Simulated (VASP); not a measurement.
# CaSe (P1) in VASP: notebook

Runs on CaSe. Level: PBEsol. Tasks: single point.

Program: VASP 6.6.1. These are calculated values, not measurements. Logs are shortened: lines on timing, memory, paths and dates and some standing lists are left out, and cuts for length are marked.

## (1) The cell of the first run

The typed cell holds 2 atoms: a = 4.160 Å, b = 4.164 Å, c = 4.150 Å, α = 60.42°, β = 60.43°, γ = 60.47°.

## (2) Single point, PBEsol (atoms moved at random and the cell strained at random)

INCAR

```
SYSTEM = CaSe
  PREC = Accurate
  ENCUT = 520
  EDIFF = 1E-7
  ISMEAR = 0
  SIGMA = 0.02
  LREAL = .FALSE.
  LASPH = .TRUE.
  NELM = 100
  ALGO = Normal
  ISIF = 2
  LWAVE = .FALSE.
  LCHARG = .FALSE.
  GGA = PS
  NBANDS = 15
```

KPOINTS

```
Automatic mesh
0
G
  8 8 8
  0 0 0
```

POSCAR

```
CaSe
1.0
   -0.0210171600      2.9398306800      2.9428753600
    2.9438508400     -0.0232341600      2.9450923600
    2.9353080000      2.9335048400     -0.0146913200
Ca Se
1 1
Direct
    0.0435639378      0.0331647497     -0.0629753045
    0.4564360622      0.4668352503      0.5629753045
```

Potentials or basis: VASP PAW PBE potentials, release 64 (Ca_sv, Se).

On the command line:

```bash
$ cat potpaw_PBE.64/Ca_sv/POTCAR potpaw_PBE.64/Se/POTCAR > POTCAR
$ mpirun -np 1 vasp_std > vasp.out
```

OUTCAR:

```text
SYSTEM = CaSe
   PREC = Accurate
   ENCUT = 520
   EDIFF = 1E-7
   ISMEAR = 0
   LREAL = .FALSE.
   LASPH = .TRUE.
   NELM = 100
   ISIF = 2
   GGA = PS

 ion  position               nearest neighbor table
   1  0.044  0.033  0.937-   2 2.51   2 2.81   2 2.87
   2  0.456  0.467  0.563-   1 2.51   1 2.81   1 2.87

  LATTYP: Found a triclinic cell.
 ALAT       =     7.2534061778
 B/A-ratio  =     0.5778915708
 C/A-ratio  =     0.5721316931
 COS(alpha) =     0.0006095483
 COS(beta)  =     0.2894668019
 COS(gamma) =     0.8665808307

  Lattice vectors:

 A1 = (  -5.9211931600,   2.9693906800,   2.9553496800)
 A2 = (  -2.9648680000,   2.9630648400,  -0.0022170000)
 A3 = (  -2.9353080000,  -2.9335048400,   0.0146913200)

Analysis of symmetry for initial positions (statically):
=====================================================================
 Subroutine PRICEL returns:
 Original cell was already a primitive cell.

 Routine SETGRP: Setting up the symmetry group for a
 triclinic supercell.

 Subroutine GETGRP returns: Found  1 space group operations
 (whereof  1 operations were pure point group operations)
 out of a pool of  2 trial point group operations.

The static configuration has the point symmetry C_1 .

Analysis of symmetry for dynamics (positions and initial velocities):
=====================================================================
 Subroutine PRICEL returns:
 Original cell was already a primitive cell.

 Routine SETGRP: Setting up the symmetry group for a
 triclinic supercell.

 Subroutine GETGRP returns: Found  1 space group operations
 (whereof  1 operations were pure point group operations)
 out of a pool of  2 trial point group operations.

The dynamic configuration has the point symmetry C_1 .

 Subroutine INISYM returns: Found  1 space group operations
 (whereof  1 operations are pure point group operations),
 and found     1 'primitive' translations

----------------------------------------------------------------------------------------

                                     Primitive cell

  volume of cell :      51.3376

  direct lattice vectors                    reciprocal lattice vectors
    -0.021017160  2.939830680  2.942875360    -0.168280155  0.169232690  0.169544311
     2.943850840 -0.023234160  2.945092360     0.169001415 -0.168257471  0.169290352
     2.935308000  2.933504840 -0.014691320     0.169981573  0.169958890 -0.168569092

  length of vectors
     4.159754985  4.164176582  4.149903557     0.292751067  0.292457310  0.293590358

  position of ions in fractional coordinates (direct lattice)
[... 91 lines left out ...]
   NUPDOWN=      -1.0000    fix difference up-down
   EMIN   =  10.00;   EMAX   =-10.00  energy-range for DOS
   EFERMI =   0.00;   METHOD = LEGACY
   ISMEAR =     0;   SIGMA  =   0.02  broadening in eV -4-tet -1-fermi 0-gaus
   EFERMI_NEDOS =   21; number of points for ismear=-14 and -15
   IALGO  =     38    algorithm
   IMIX   =      4    mixing-type and parameters
     AMIX     =   0.40;   BMIX     =  1.00
     AMIX_MAG =   1.60;   BMIX_MAG =  1.00
  volume/ion in A,a.u.               =      25.67       173.22
  Fermi-wavevector in a.u.,A,eV,Ry     =   1.109949  2.097499 16.762191  1.231986
  Thomas-Fermi vector in A             =   2.246495
   LORBIT       =      0    0 simple, 1 ext, 2 COOP (PROOUT), +10 PAW based schemes
   GGA     = PS    functional components
   LHFCALC =     F    Hartree Fock is set to
   AEXX    =    0.0000 exact exchange contribution
   IVDW    =     0    specifies the selected vdW correction
   LEPSILON=     F    determine dielectric tensor
   LRPA    =     F    only Hartree local field effects (RPA)
 non-spin polarized calculation
 Gauss-broadening in eV      SIGMA  =   0.02
  energy-cutoff  :      520.00
  volume of cell :       51.34
 maximum number of plane-waves:      1397
   NGX = 15   NGY = 15   NGZ = 15

 number of electron      15.9999999 magnetization

 Free energy of the ion-electron system (eV)
  ---------------------------------------------------
  ext. energy  EPLUGINS =         0.00000000
  ---------------------------------------------------
  free energy    TOTEN  =        -9.59833439 eV

  energy without entropy =       -9.59833439  energy(sigma->0) =       -9.59833439

 E-fermi :   2.2620     XC(G=0):  -9.3095

 val. band max:        2.0424513288   @ k =   0.0000   0.0000   0.0000
 cond. band min:       4.4893985162   @ k =   0.5000   0.5000  -0.0000
 fundamental gap:      2.4469471874
 Fermi energy:         2.2620348741

 k-point     1 :       0.0000    0.0000    0.0000
  band No.  band energies     occupation
      1     -36.9776      2.00000
      2     -18.1481      2.00000
      3     -18.0702      2.00000
      4     -18.0637      2.00000
      5      -9.4831      2.00000
      6       1.9332      2.00000
      7       1.9407      2.00000
      8       2.0425      2.00000
      9       5.5022      0.00000
     10       6.1222      0.00000
     11       6.4517      0.00000
     12       6.8443      0.00000
     13       7.0270      0.00000
     14       7.6561      0.00000
[... 401 lines left out ...]
      2     -18.2393      2.00000
      3     -18.0997      2.00000
      4     -18.0928      2.00000
      5      -8.9497      2.00000
      6      -0.0858      2.00000
      7       1.2006      2.00000
      8       1.5359      2.00000
      9       5.1657      0.00000
     10       7.1844      0.00000
     11       7.4844      0.00000
     12       8.1337      0.00000
     13       8.3675      0.00000
     14       9.3589      0.00000
     15      11.9245      0.00000

 [... further k-points ...]

------------------------ aborting loop because EDIFF is reached ----------------------------------------

  FORCE on cell =-STRESS in cart. coord.  units (eV):
  Direction    XX          YY          ZZ          XY          YZ          ZX
  --------------------------------------------------------------------------------------
  -------------------------------------------------------------------------------------
  Total        0.1013612     -0.2306365      4.2509375      0.0043482      0.3706930      0.5576609
  in kB        3.1633442     -7.1978531    132.6660009      0.1357008     11.5688249     17.4038427
  external PRESSURE =      42.8771640 kB  Pullay stress =       0.0000000 kB

 VOLUME and BASIS-vectors are now :
 -----------------------------------------------------------------------------
  energy-cutoff  :      520.00
  volume of cell :       51.34
      direct lattice vectors                 reciprocal lattice vectors
    -0.021017160  2.939830680  2.942875360    -0.168280155  0.169232690  0.169544311
     2.943850840 -0.023234160  2.945092360     0.169001415 -0.168257471  0.169290352
     2.935308000  2.933504840 -0.014691320     0.169981573  0.169958890 -0.168569092

 POSITION                                       TOTAL-FORCE (eV/Angst)
 -----------------------------------------------------------------------------------
      2.84717      2.87607      0.21211         0.371310      0.219087     -2.302762
      3.01721      2.98249      2.70984        -0.371310     -0.219087      2.302762
 -----------------------------------------------------------------------------------
    total drift:                                0.000030     -0.000002      0.000169

  FREE ENERGIE OF THE ION-ELECTRON SYSTEM (eV)
  ---------------------------------------------------
  free  energy   TOTEN  =        -9.5983343916 eV

  energy  without entropy=       -9.5983343916  energy(sigma->0) =       -9.59833439
```

stdout:

```text
POSCAR found type information on POSCAR CaSe
 POSCAR found :  2 types and       2 ions
 scaLAPACK will be used
 -----------------------------------------------------------------------------
|                                                                             |
|                                                                             |
|     You enforced a specific xc type in the INCAR file but a different       |
|     I HOPE YOU KNOW WHAT YOU ARE DOING!                                     |
|                                                                             |
 -----------------------------------------------------------------------------

 LDA part: xc-table for (Slater+PW92), standard interpolation
 POSCAR, INCAR and KPOINTS ok, starting setup
 FFT: planning ... GRIDC
 FFT: planning ... GRID_SOFT
 FFT: planning ... GRID
 WAVECAR not read
 entering main loop
```

Wall time 4.1 min (1 thread of AMD EPYC 7R13, shared host); peak memory 0.31 GiB.

What came out:

```
Free energy            : -9.5983 eV
Pressure               : 4.3 GPa
Largest force          : 2.343 eV/Å
Band gap on the k mesh : 2.45 eV (least direct gap 3.11 eV)
```

Forces on the atoms (eV/Å):
```
Ca   0.371  0.219 -2.303
Se  -0.371 -0.219  2.303
```

Stress tensor (GPa, compression positive):
```
 0.32  0.01  1.74
 0.01 -0.72  1.16
 1.74  1.16 13.27
```

Caveat: the cell differs from its parent crystal (atoms moved at random and the cell strained at random); the cell stands under pressure; the PAW data sets were made with another functional, which shifts forces and pressure a little.

## (3) Single point, PBEsol (one atom moved)

INCAR

```
PREC     = Accurate       # precision mode
ENCUT    = 520            # plane-wave cutoff, eV
EDIFF    = 1E-7           # SCF threshold, eV
ISMEAR   = 0              # smearing method
SIGMA    = 0.02           # smearing width, eV
LREAL    = False          # projectors in reciprocal space
LASPH    = True           # aspherical terms in the spheres
NELM     = 100            # most SCF steps
ALGO     = Normal         # electronic algorithm
ISIF     = 2              # what is computed and relaxed
LWAVE    = False          # write WAVECAR
LCHARG   = True           # write CHGCAR
GGA      = PS             # functional
LELF     = True           # ELF
LVHAR    = True         
NBANDS   = 15             # bands
```

KPOINTS

```
regular mesh
0
Gamma
  8 8 8
```

POSCAR

```
CaSe
1.0
    0.0000000000      2.9560000000      2.9560000000
    2.9560000000      0.0000000000      2.9560000000
    2.9560000000      2.9560000000      0.0000000000
Ca Se
1 1
Direct
    0.0193115697      0.0501674560     -0.0503974966
    0.5000000000      0.5000000000      0.5000000000
```

Potentials or basis: VASP PAW PBE potentials, release 64 (Ca_sv, Se).

On the command line:

```bash
$ cat potpaw_PBE.64/Ca_sv/POTCAR potpaw_PBE.64/Se/POTCAR > POTCAR
$ mpirun -np 1 vasp_std > vasp.out
```

OUTCAR:

```text
PREC = Accurate
   ENCUT = 520
   EDIFF = 1E-7
   ISMEAR = 0
   LREAL = False
   LASPH = True
   NELM = 100
   ISIF = 2
   GGA = PS

 ion  position               nearest neighbor table
   1  0.019  0.050  0.950-   2 2.75   2 2.87   2 2.96   2 2.97
   2  0.500  0.500  0.500-   1 2.75   1 2.87   1 2.96   1 2.97

  LATTYP: Found a face centered cubic cell.
 ALAT       =     5.9120000000

  Lattice vectors:

 A1 = (   0.0000000000,   2.9560000000,   2.9560000000)
 A2 = (   2.9560000000,   0.0000000000,   2.9560000000)
[... 609 lines left out ...]
     11       6.9362      0.00000
     12       7.4012      0.00000
     13       7.4889      0.00000
     14       9.1273      0.00000
     15      11.8986      0.00000

 [... further k-points ...]
[... 5 lines left out ...]
  --------------------------------------------------------------------------------------
  -------------------------------------------------------------------------------------
  Total       -0.3600847     -0.1863228      0.5438841     -0.0002736      0.0938925      0.0006748
  in kB      -11.1679115     -5.7787419     16.8683912     -0.0084860      2.9120463      0.0209277
  external PRESSURE =      -0.0260874 kB  Pullay stress =       0.0000000 kB

 VOLUME and BASIS-vectors are now :
 -----------------------------------------------------------------------------
  energy-cutoff  :      520.00
  volume of cell :       51.66
      direct lattice vectors                 reciprocal lattice vectors
     0.000000000  2.956000000  2.956000000    -0.169147497  0.169147497  0.169147497
     2.956000000  0.000000000  2.956000000     0.169147497 -0.169147497  0.169147497
     2.956000000  2.956000000  0.000000000     0.169147497  0.169147497 -0.169147497

 POSITION                                       TOTAL-FORCE (eV/Angst)
 -----------------------------------------------------------------------------------
      2.95532      2.86411      0.20538         0.001854      0.262076     -0.695002
      2.95600      2.95600      2.95600        -0.001854     -0.262076      0.695002
 -----------------------------------------------------------------------------------
    total drift:                                0.000001     -0.000045      0.000209

  FREE ENERGIE OF THE ION-ELECTRON SYSTEM (eV)
  ---------------------------------------------------
  free  energy   TOTEN  =        -9.9922339225 eV

  energy  without entropy=       -9.9922339225  energy(sigma->0) =       -9.99223392
```

OSZICAR:

```text
N       E                     dE             d eps       ncg     rms          rms(c)
DAV:   1     0.102236820275E+03    0.10224E+03   -0.70747E+03  7800   0.967E+02
DAV:   2    -0.495165869559E+01   -0.10719E+03   -0.10182E+03  9466   0.252E+02
DAV:   3    -0.992376943799E+01   -0.49721E+01   -0.49260E+01 12122   0.475E+01
DAV:   4    -0.101577382910E+02   -0.23397E+00   -0.23388E+00  9733   0.859E+00
DAV:   5    -0.101601418492E+02   -0.24036E-02   -0.24034E-02 11235   0.881E-01    0.427E+00
DAV:   6    -0.100093559883E+02    0.15079E+00   -0.17979E-01  9459   0.240E+00    0.249E+00
DAV:   7    -0.999119807617E+01    0.18158E-01   -0.88896E-02 10125   0.200E+00    0.762E-01
DAV:   8    -0.999215564443E+01   -0.95757E-03   -0.96161E-03  8372   0.797E-01    0.111E-01
DAV:   9    -0.999217763247E+01   -0.21988E-04   -0.53842E-04 10419   0.239E-01    0.459E-02
DAV:  10    -0.999223064463E+01   -0.53012E-04   -0.11480E-04  9039   0.713E-02    0.154E-02
DAV:  11    -0.999223455442E+01   -0.39098E-05   -0.12390E-05 10698   0.305E-02    0.930E-03
DAV:  12    -0.999223406964E+01    0.48477E-06   -0.28703E-06  9396   0.951E-03    0.161E-03
DAV:  13    -0.999223392282E+01    0.14683E-06   -0.15866E-07  8348   0.309E-03    0.366E-04
DAV:  14    -0.999223392250E+01    0.31355E-09   -0.86139E-09  4754   0.859E-04
   1 F= -.99922339E+01 E0= -.99922339E+01  d E =-.388763E-26
```

stdout:

```text
POSCAR found type information on POSCAR CaSe
 POSCAR found :  2 types and       2 ions
 scaLAPACK will be used
 -----------------------------------------------------------------------------
|                                                                             |
|                                                                             |
|     You enforced a specific xc type in the INCAR file but a different       |
|     I HOPE YOU KNOW WHAT YOU ARE DOING!                                     |
|                                                                             |
 -----------------------------------------------------------------------------

 LDA part: xc-table for (Slater+PW92), standard interpolation
 POSCAR, INCAR and KPOINTS ok, starting setup
 FFT: planning ... GRIDC
 FFT: planning ... GRID_SOFT
 FFT: planning ... GRID
 WAVECAR not read
 entering main loop
```

It took 4.3 min on 1 thread of AMD EPYC 7R13, shared host; peak memory 0.31 GiB.

What came out:

```yaml
Free_energy: -9.9922 eV
Pressure: 0.0 GPa
Largest_force: 0.743 eV/Å
Band_gap_on_the_k_mesh: 2.05 eV (least direct gap 2.92 eV)
```

Forces in eV/Å, atoms in the order of the input:
```
Ca   0.002  0.262 -0.695
Se  -0.002 -0.262  0.695
```

Caveat: the cell differs from its parent crystal (one atom moved); the PAW data sets were made with another functional, which shifts forces and pressure a little.
